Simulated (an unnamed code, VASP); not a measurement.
**MoH in two plane-wave programs**

Aim: how closely do two programs agree when they are given the same cell, functional and k mesh? The cell is taken from a series of runs on this material, whose earlier steps may have relaxed, scaled, displaced or heated it; both programs get it as it stands.

Program: the unnamed code. Level of theory: plane waves, with VASP 6.6.1 beside it; PBE. Results are calculated unless marked as measured.

**1. The starting structure**

The structure is hexagonal, space group P6_3/mmc (No. 194). The conventional cell has a = 2.929 Å, b = 2.929 Å, c = 5.140 Å, α = 90.00°, β = 90.00°, γ = 120.00°. Nearest to H lie 6 Mo at 2.12 Å. Nearest to Mo lie 6 H at 2.12 Å. Farther neighbours are not listed.

As a file:

```cif
data_structure
_symmetry_space_group_name_H-M 'P 1'
_symmetry_Int_Tables_number 1
_cell_length_a 2.9290
_cell_length_b 2.9290
_cell_length_c 5.1398
_cell_angle_alpha 90.000
_cell_angle_beta 90.000
_cell_angle_gamma 120.000
_cell_volume 38.19
loop_
_atom_site_label
_atom_site_type_symbol
_atom_site_fract_x
_atom_site_fract_y
_atom_site_fract_z
_atom_site_occupancy
H1 H 0.33333 0.66667 0.25000 1
H2 H 0.66667 0.33333 0.75000 1
Mo3 Mo 0.00000 0.00000 0.00000 1
Mo4 Mo 0.00000 0.00000 0.50000 1
```

**2. VASP: relaxation of cell and atoms, PBE**

The relaxed volume is the usual yardstick between codes: in a stiff, nearly cubic crystal its relative difference is about their pressure difference at one cell divided by the bulk modulus.

Lines of VASP's logs that name or quote its potential files are left out.

INCAR

```
SYSTEM = MoH
PREC = Accurate
ENCUT = 500
EDIFF = 1E-07
NELM = 120
ISMEAR = 0
SIGMA = 0.1
LREAL = .FALSE.
ALGO = Normal
GGA = PE
NBANDS = 21
LASPH = .TRUE.
LORBIT = 11
LWAVE = .FALSE.
LCHARG = .FALSE.
ISIF = 3
IBRION = 2
NSW = 80
EDIFFG = -0.005
GGA_COMPAT = .FALSE.
NELMIN = 4
```

POSCAR

```
MoH
1.0
    2.9289780000      0.0000000000      0.0000000000
   -1.4644890000      2.5365690000      0.0000000000
    0.0000000000      0.0000000000      5.1397760000
H Mo
2 2
Direct
    0.3333333333      0.6666666667      0.2500000000
    0.6666666667      0.3333333333      0.7500000000
    0.0000000000      0.0000000000      0.0000000000
    0.0000000000      0.0000000000      0.5000000000
```

KPOINTS

```
Automatic mesh
0
Gamma
15 15 8
0 0 0
```

PAW data sets: H and Mo_sv (PBE family, release 64).

Launch:

```sh
mpirun -np 1 vasp_std
```

Numbers of over 12 decimals in the logs are rounded to 6 here.

The log of the run:

```text
[banner, memory and clock lines left out]
running    1 mpi-ranks, on    1 nodes
 distrk:  each k-point on    1 cores,    1 groups
 distr:  one band on    1 cores,    1 groups

 POSCAR found type information on POSCAR H Mo
 POSCAR found :  2 types and       4 ions
 LDA part: xc-table for (Slater+PW92), standard interpolation
 POSCAR, INCAR and KPOINTS ok, starting setup
 FFT: planning ... GRIDC
 FFT: planning ... GRID_SOFT
 FFT: planning ... GRID
 WAVECAR not read
 entering main loop
       N       E                     dE             d eps       ncg     rms          rms(c)
DAV:   1     0.271855686090E+03    0.27186E+03   -0.17336E+04  5678   0.142E+03
DAV:   2    -0.211417102585E+02   -0.29300E+03   -0.28440E+03  6373   0.430E+02
DAV:   3    -0.280635730182E+02   -0.69219E+01   -0.66141E+01  6952   0.644E+01
DAV:   4    -0.281256896969E+02   -0.62117E-01   -0.61989E-01  5940   0.578E+00
DAV:   5    -0.281263551896E+02   -0.66549E-03   -0.66502E-03  6895   0.551E-01    0.213E+01
DAV:   6    -0.268334296875E+02    0.12929E+01   -0.32084E+00  6277   0.136E+01    0.657E+00
DAV:   7    -0.267485052013E+02    0.84924E-01   -0.40936E-01  6675   0.411E+00    0.151E+00
DAV:   8    -0.267448344283E+02    0.36708E-02   -0.18986E-02  5910   0.133E+00    0.117E-01
DAV:   9    -0.267447915881E+02    0.42840E-04   -0.30168E-04  6511   0.168E-01    0.532E-02
DAV:  10    -0.267447902711E+02    0.13171E-05   -0.75095E-05  6255   0.696E-02    0.192E-02
DAV:  11    -0.267447918714E+02   -0.16003E-05   -0.28951E-06  6462   0.125E-02    0.314E-03
DAV:  12    -0.267447913701E+02    0.50128E-06   -0.43830E-07  5191   0.493E-03    0.941E-04
DAV:  13    -0.267447912740E+02    0.96091E-07   -0.62402E-08  3475   0.176E-03
   1 F= -.26744791E+02 E0= -.26737030E+02  d E =-.267448E+02
[...]
2 F= -.26745684E+02 E0= -.26737962E+02  d E =-.893023E-03
[...]
3 F= -.26747106E+02 E0= -.26739367E+02  d E =-.231436E-02
 curvature:  -0.28 expect dE=-0.169E-04 dE for cont linesearch -0.113E-09
 trial: gam= 0.00762 g(F)=  0.568E-45 g(S)=  0.605E-04 ort =-0.183E-05 (trialstep = 0.913E+00)
 search vector abs. value=  0.610E-04
 bond charge predicted
       N       E                     dE             d eps       ncg     rms          rms(c)
DAV:   1    -0.267474395465E+02   -0.33391E-03   -0.88250E-03  5680   0.851E-01    0.932E-02
DAV:   2    -0.267471820713E+02    0.25748E-03   -0.31410E-04  6000   0.145E-01    0.373E-02
DAV:   3    -0.267471357867E+02    0.46285E-04   -0.12123E-04  6424   0.836E-02    0.112E-02
DAV:   4    -0.267471367090E+02   -0.92231E-06   -0.52252E-06  6151   0.184E-02    0.325E-03
DAV:   5    -0.267471363686E+02    0.34036E-06   -0.54716E-07  6208   0.603E-03    0.871E-04
DAV:   6    -0.267471363529E+02    0.15748E-07   -0.40418E-08  3355   0.155E-03
   4 F= -.26747136E+02 E0= -.26739432E+02  d E =-.307189E-04
 trial-energy change:   -0.000031  1 .order   -0.000031   -0.000055   -0.000006
 step:   1.0205(harm=  1.0205)  dis= 0.00000  next Energy=   -26.747137 (dE=-0.309E-04)
 reached required accuracy - stopping structural energy minimisation
```

OUTCAR, selected parts (step 2):

```text
ion  position               nearest neighbor table
   1  0.333  0.667  0.250-   3 2.12   4 2.12   3 2.12   4 2.12   3 2.12   4 2.12
   2  0.667  0.333  0.750-   3 2.12   4 2.12   3 2.12   4 2.12   3 2.12   4 2.12
   3  0.000  0.000  0.000-   1 2.12   2 2.12   2 2.12   1 2.12   2 2.12   1 2.12   4 2.57   4 2.57

  LATTYP: Found a hexagonal cell.
 ALAT       =     2.9289780000
 C/A-ratio  =     1.7548018456

 Subroutine GETGRP returns: Found 24 space group operations
 (whereof 12 operations were pure point group operations)

The static configuration has the point symmetry D_3d.
 The point group associated with its full space group is D_6h.

 Found    135 irreducible k-points:

   k-points           NKPTS =    135   k-points in BZ     NKDIM =    135   number of bands    NBANDS=     21

   dimension x,y,z NGX =    24 NGY =   24 NGZ =   40
   dimension x,y,z NGXF=    48 NGYF=   48 NGZF=   80

   ENCUT  =  500.0 eV  36.75 Ry    6.06 a.u.   5.34  5.34  9.37*2*pi/ulx,y,z

   NELECT =      30.0000    total number of electrons

 k-points in reciprocal lattice and weights: Automatic mesh
   0.00000000  0.00000000  0.00000000       0.001
   0.06666667 -0.00000000  0.00000000       0.003
   0.13333333 -0.00000000  0.00000000       0.003
   0.20000000  0.00000000  0.00000000       0.003
   0.26666667 -0.00000000  0.00000000       0.003
   0.33333333 -0.00000000  0.00000000       0.003
   0.40000000 -0.00000000  0.00000000       0.003
   0.46666667 -0.00000000  0.00000000       0.003
   0.06666667  0.06666667  0.00000000       0.003
[...]
0.33333333  0.26666667  0.50000000       0.007
   0.33333333  0.33333333  0.50000000       0.001

 average (electrostatic) potential at core
       1 -27.0894       2 -27.0894       3 -70.6269       4 -70.6269

 E-fermi :  11.1032

 k-point     1 :       0.0000    0.0000    0.0000
  band No.  band energies     occupation
    ...
     14       9.5801      2.00000
     15      10.5635      2.00000
     16      10.5635      2.00000
     17      10.7036      2.00000
     18      10.7036      2.00000
     19      14.3077      0.00000
     20      14.3077      0.00000
     21      19.3959      0.00000

 k-point     2 :       0.0667   -0.0000    0.0000
  band No.  band energies     occupation
    ...
     14       9.7024      2.00000
     15      10.5138      2.00000
     16      10.5974      2.00000
     17      10.7154      2.00000
     18      10.8252      1.99992
     19      14.1721      0.00000
     20      14.2858      0.00000
     21      19.6735      0.00000

 k-point     3 :       0.1333   -0.0000    0.0000
  band No.  band energies     occupation
    ...
     12       7.7212      2.00000
     13       9.1155      2.00000
     14      10.0231      2.00000
     15      10.3538      2.00000
     16      10.4180      2.00000
     17      11.1811      0.27042
     18      11.2311      0.07053
     19      13.8162      0.00000
     20      14.2246      0.00000
     21      18.9843      0.00000

  Total       -0.0019887     -0.0019887      0.0073765     -0.0000000      0.0000000      0.0000000
  in kB       -0.0842616     -0.0842615      0.3125446     -0.0000000      0.0000000      0.0000000
  external PRESSURE =       0.0480072 kB  Pullay stress =       0.0000000 kB

  energy-cutoff  :      500.00
  volume of cell :       37.81
      direct lattice vectors                 reciprocal lattice vectors
     2.918461078  0.000000000  0.000000000     0.342646338  0.197826983  0.000000000
    -1.459230539  2.527461082 -0.000000000    -0.000000000  0.395653966  0.000000000
     0.000000000 -0.000000000  5.126390298    -0.000000000 -0.000000000  0.195069033

 POSITION                                       TOTAL-FORCE (eV/Angst)
 -----------------------------------------------------------------------------------
     -0.00000      1.68497      1.28160         0.000000      0.000000      0.000000
      1.45923      0.84249      3.84479        -0.000000     -0.000000      0.000000
      2.91846      0.00000      0.00000        -0.000000      0.000000      0.000000
      2.91846      0.00000      2.56320        -0.000000      0.000000      0.000000
 -----------------------------------------------------------------------------------
    total drift:                               -0.000000      0.000000     -0.000000

  FREE ENERGIE OF THE ION-ELECTRON SYSTEM (eV)
  ---------------------------------------------------
  free  energy   TOTEN  =       -26.7471363529 eV

  energy  without entropy=      -26.7317284667  energy(sigma->0) =      -26.73943241

 reached required accuracy - stopping structural energy minimisation

 total charge
# of ion       s       p       d       tot
------------------------------------------
    1        0.497   0.031   0.000   0.528
    2        0.497   0.031   0.000   0.528
    3        2.314   6.138   4.104  12.556
    4        2.314   6.138   4.104  12.556
--------------------------------------------------
tot          5.622  12.338   8.209  26.168

[... 3 further parts left out ...]
```

CONTCAR:

```
MoH
   1.00000000000000
     2.9184610779203117    0.0000000000000000    0.0000000000000000
    -1.4592305389601559    2.5274610821324965   -0.0000000000000000
     0.0000000000000000   -0.0000000000000000    5.1263902980672018
  H               Mo
     2     2
Direct
     0.3333333332999970    0.6666666667000030    0.2500000000000000
     0.6666666667000030    0.3333333332999970    0.7500000000000000
     1.0000000000000000    0.0000000000000000    0.0000000000000000
     1.0000000000000000    0.0000000000000000    0.5000000000000000
```

**3. The unnamed code: relaxation of cell and atoms, PBE**

The unnamed code runs on its default PAW (the set named soft_2) files.

The same cell, functional, mesh and smearing now go to the unnamed code, which takes its cutoff from its data sets.

input.yaml

```yaml
crystal:
  lattice:
    - [2.92897785, 0.0, 0.0]
    - [-1.46448892, 2.53656922, 0.0]
    - [0.0, 0.0, 5.139776]
  atoms:
    - { symbol: H, position: [0.33333333, 0.66666667, 0.25] }
    - { symbol: H, position: [0.66666667, 0.33333333, 0.75] }
    - { symbol: Mo, position: [0.0, 0.0, 0.0] }
    - { symbol: Mo, position: [0.0, 0.0, 0.5] }
kpoints:
  mp_grid: { grid: [15, 15, 8] }
hamiltonian:
  xc: pbe
scf:
  occupations: { method: gaussian, width: 0.1 }
output:
  forces: true
  stress: true
  eigenvalues: true
relax:
  adjacent_minimum: "off"
  f_tol: 0.005
  max_steps: 80
  cell: { stress_tol: 0.05 }
```

Launch:

```sh
dft run input.yaml --threads 2 --pin off --max-ram 5120MiB --backend cpu --events-out ev --progress --plain --runs-dir out
```

The log of the run:

```text
Engine: dft, x86_64-unknown-linux-gnu
Pseudopotentials: kind: paw
Pseudopotential: H, paw, valence charge 1, recommended cutoff 420 eV (normal), H.paw
Pseudopotential: Mo, paw, valence charge 14, recommended cutoff 420 eV (normal), Mo.paw
Functional definition: PBE
  parameter kappa = 0.804
  parameter beta = 0.066725
  exchange = pbe_x(kappa = kappa, mu = beta*pi^2/3)
  correlation = pbe_c(beta = beta)
Crystal: 4 atoms, lattice volume = 38.186 Å³
Basis set: ecut = 420 eV, 725 PW (Γ), exchange–correlation on 40×40×72 points (8 copies of the dense FFT grid, shifted against one another)
Bands: 19, of which v1, the nominal top of the filled ones, is band 15 counted from 1 (14 counted from 0)
Symmetry: 24 space group operations
Space group: P63/mmc (ITA 194), of the structure as read, at distance tolerance 3.4e-5 Å
k-points: 135 of 1800
Non-local potential: H, projectors of the file, l = 0: 2, l = 1: 1
Non-local potential: Mo, projectors of the file, l = 0: 3, l = 1: 2, l = 2: 2, l = 3: 1
PAW form: soft (Blöchl's): semilocal exchange-correlation on the pseudo side does not see the compensation charge
PAW one-centre angular grid: H, 110 points (default); XC on 64 Gauss nodes
PAW one-centre angular grid: Mo, 590 points (default); XC on 64 Gauss nodes
Initial density: superposition of atomic densities (neutral atoms: chi_scale 0, normalization atom), corrected by the library's trained network
Initial wavefunctions: pseudopotential atomic-orbital guess
Functional: x = pbe(κ = 0.804, μ = 0.219515), c = pbe(β = 0.066725)
SCF iter   1: F=—  HF=-9941.891817 eV  |F-HF|=—  |Δ(HF+E_count)|=         —  Δρ=9.39e-3  dr2=1.27e-2  ethr=1.77e-3  ⟨swp⟩=5.2  Hψ=11252  notcnv=0
preconditioner: auto → Kerker (q_TF=auto, 2.621 Å⁻¹)  [metal: Δε(μ)=0.012 eV  Ē_g=5.224 eV  σ=0.100 eV  W_gap=0.07  n_scr=10 (ndim 8)  ℏωp=22.5 eV  f_vac=0.000  D(μ)=3.11/eV (n_scr^D=36)]
SCF iter   2: F=—  HF=-9941.891460 eV  |F-HF|=—  |Δ(HF+E_count)|=   3.57e-4  Δρ=5.17e-3  dr2=4.10e-3  ethr=4.25e-5  ⟨swp⟩=1.4  Hψ=3866  notcnv=0
SCF iter   3: F=—  HF=-9941.891468 eV  |F-HF|=—  |Δ(HF+E_count)|=   7.96e-6  Δρ=6.17e-4  dr2=1.13e-4  ethr=1.37e-5  ⟨swp⟩=2.4  Hψ=3772  notcnv=0
SCF iter   4: F=—  HF=-9941.891458 eV  |F-HF|=—  |Δ(HF+E_count)|=   1.03e-5  Δρ=1.21e-4  dr2=4.48e-6  ethr=3.77e-7  ⟨swp⟩=1.8  Hψ=3684  notcnv=0
SCF iter   5: F=—  HF=-9941.891468 eV  |F-HF|=—  |Δ(HF+E_count)|=   9.83e-6  Δρ=3.02e-5  dr2=2.11e-7  ethr=1.49e-8  ⟨swp⟩=2.1  Hψ=3466  notcnv=0
SCF iter   6: F=-9941.891468 eV  HF=-9941.891468 eV  |F-HF|=4.29e-9  |Δ(HF+E_count)|=   3.66e-8  Δρ=5.92e-6  dr2=6.77e-9  ethr=3.33e-10  ⟨swp⟩=4.7  Hψ=8704  notcnv=0
SCF 1 converged in 6 iterations: F = -9941.891468 eV  dr2 = 6.77e-9
  greatest PAW one-centre occupation: 0.998 electrons in one spin orbital (limit 2), on the Mo atom at site 3 (counted from 0), in its partial waves of l = 0
relax step   1: F+E_penalty+E_count = -9941.89146762 eV  Δ(F+E_penalty+E_count) = +0.000e0 eV  max|allowed force component| = 2.241e-18 eV/Å  Δτ_max = 0.0000 Å  P = -2.311 GPa  Ω = 38.186 Å³  (6 SCF iters, dr2 threshold 1.00e-7 eV, accepted)
[...]
relax step   4: F+E_penalty+E_count = -9941.89495150 eV  Δ(F+E_penalty+E_count) = -4.893e-5 eV  max|allowed force component| = 3.180e-18 eV/Å  Δτ_max = 0.0000 Å  P = -0.012 GPa  Ω = 37.757 Å³  energy of the carried Pulay correction = +3.663e-4 eV  (6 SCF iters, dr2 threshold 3.43e-7 eV, accepted)
[...]
relax step   5: F+E_penalty+E_count = -9941.89495705 eV  Δ(F+E_penalty+E_count) = -5.550e-6 eV  max|allowed force component| = 1.879e-18 eV/Å  Δτ_max = 0.0000 Å  P = +0.001 GPa  Ω = 37.756 Å³  energy of the carried Pulay correction = +3.671e-4 eV  (6 SCF iters, dr2 threshold 2.93e-8 eV, accepted)
[...]
relax step   6: F+E_penalty+E_count = -9941.89457297 eV  Δ(F+E_penalty+E_count) = +3.841e-4 eV  max|allowed force component| = 5.782e-19 eV/Å  Δτ_max = 0.0000 Å  P = +0.000 GPa  Ω = 37.756 Å³  stress off target by 1.27e-3 GPa  SCF on the basis re-selected at this cell (its energy is not comparable with the rows above)  (8 SCF iters)
basis re-selected at this cell: Δ(F+E_penalty+E_count) = +3.841e-4 eV, ΔP = -0.000 GPa vs the last step (what re-selecting the basis moved, of the pressure what is left beyond the Pulay correction that the steps carried, after the strain that the cell walked since its last selection, with what the two solves' SCF thresholds leave and, on support functions, any second-order correction that the steps lacked; it is no m [...]
SCF converged after 8 iterations
Free energy (F): -9941.894573 eV
Harris-Foulkes:  -9941.894573 eV  (|F-HF|=0.00e0)
Internal energy: -9941.879146 eV  (E = F + TS)
E sigma→0 (E₀):  -9941.886859 eV
Entropy (-TS):   -0.015427 eV (-3.857 meV/atom)
Fermi energy:    18.319625 eV
--- Per-component energies (eV) ---
  E_band       = -168.536665
  E_kinetic    = 913.000128
  E_local      = -1813.950912  (includes V_loc(G=0)·N_el)
  E_nonlocal   = 292.022850
  E_hartree    = 606.461770
  E_xc         = -385.194049
  E_vxc        = -481.735119  (∫ρ·V_xc dr)
  E_paw        = -6404.796536  (= ΣΔE_a)
  E_vpaw       = -290.795056  (= ΣTr[D̂ρ^β])
  E_aug_tail   = -0.002096  (compensation charges beyond the density's cutoff)
  E_ewald      = -3149.420301
  E_smearing   = -0.015427  (= −TS)
  E_closure    = 0.000000  (closes the sum)
  Σ components = -9941.894573   (vs F -9941.894573, Δ=0.00e0)
--- Forces (eV/Å), atoms counted from 1 ---
  atom   1  H      0.00000000    -0.00000000     0.00000000
  atom   2  H     -0.00000000     0.00000000     0.00000000
  atom   3  Mo     0.00000000     0.00000000     0.00000000
  atom   4  Mo     0.00000000     0.00000000     0.00000000
  max |Σ_I F_I| component: 2.89e-19 eV/Å
--- Stress (GPa, compression-positive) ---
       -0.000325      -0.000000       0.000000
       -0.000000      -0.000325       0.000000
        0.000000       0.000000       0.001272
  P = ⅓ Tr σ = 0.0002 GPa (0.002 kbar)
--- Band table (eV; the first three rows and the last of 135) ---
  k-point 0: bands = [... 11 lower, 14.3217, 16.7917, 16.7917, 17.7728, 17.7728, 17.9188, 17.9188, 21.5302]
  k-point 1: bands = [... 11 lower, 14.7142, 16.8311, 16.8311, 17.8700, 17.8700, 17.8776, 17.8776, 21.3230]
  k-point 2: bands = [... 11 lower, 15.3211, 16.9435, 16.9435, 17.7346, 17.7346, 18.1876, 18.1876, 20.7798]
  k-point 134: bands = [... 11 lower, 15.1409, 17.6325, 17.6325, 18.0022, 18.0022, 18.0612, 18.0612, 23.9762]
--- Relaxed structure (5 steps of the walk, 4 accepted, 1 SCFs on fresh bases) ---
  F+E_penalty+E_count = -9941.89457297 eV   max|allowed force component| = 5.782e-19 eV/Å   (the final SCF, on the basis selected at the relaxed cell)
  cell:  # Å, volume = 37.7561 Å³
    - [2.917396, -2.875336045834627e-9, 0.0]
    - [-1.458698, 2.526539, 0.0]
    - [0.0, 0.0, 5.122304]
  atoms:
    - { symbol: H, position: [0.333333, 0.666667, 0.250000] }
    - { symbol: H, position: [0.666667, 0.333333, 0.750000] }
    - { symbol: Mo, position: [0, 0, 0.0] }
    - { symbol: Mo, position: [0, 0, 0.500000] }
```

Wall time 38 s (2 threads of AMD EPYC 7R43 (Zen 3), shared host); peak memory 0.43 GiB.

**4. Side by side**

Known differences besides the potentials themselves: the cutoff is 420 eV in the unnamed code and 500 eV in VASP; the unnamed code adds a Pulay correction to the stress that steers its cell, VASP none. Total energies have different zeros and are not compared.

The two programs side by side:

| quantity | unnamed code | VASP | difference |
| --- | --- | --- | --- |
| volume (Å³) | 37.76 | 37.81 | -0.15 % |
| edge a after relaxation, in the typed setting (Å) | 2.917 | 2.918 | -0.04 % |
| edge c after relaxation, in the typed setting (Å) | 5.122 | 5.126 | -0.08 % |

**5. What came out**

| Property | Result |
| --- | --- |
| difference in volume (relaxation of cell and atoms, PBE) | -0.15 % |

**Reading.** The difference in volume is -0.15 % (relaxation of cell and atoms, PBE), within the 1.2 % picked in this series as the mark of a large difference, as far as the stopping tolerances let one tell. How closely two codes agree says nothing of how well the functional describes the real material.

[Lines on the potential files, build, host, timing and source positions are cut from VASP's logs without a mark.]

[Logs are printed without paths, hosts, clocks, repeated set-up lines and the standing remarks that a program may print on its own settings, such as how far it seeks lower states.]

[Hosts, paths, dates, database ids (printed as entryN), source tags and the programs' standing remarks are cut or masked in the printed files.]

[VASP runs that did not converge can be left out without a line of their own.]
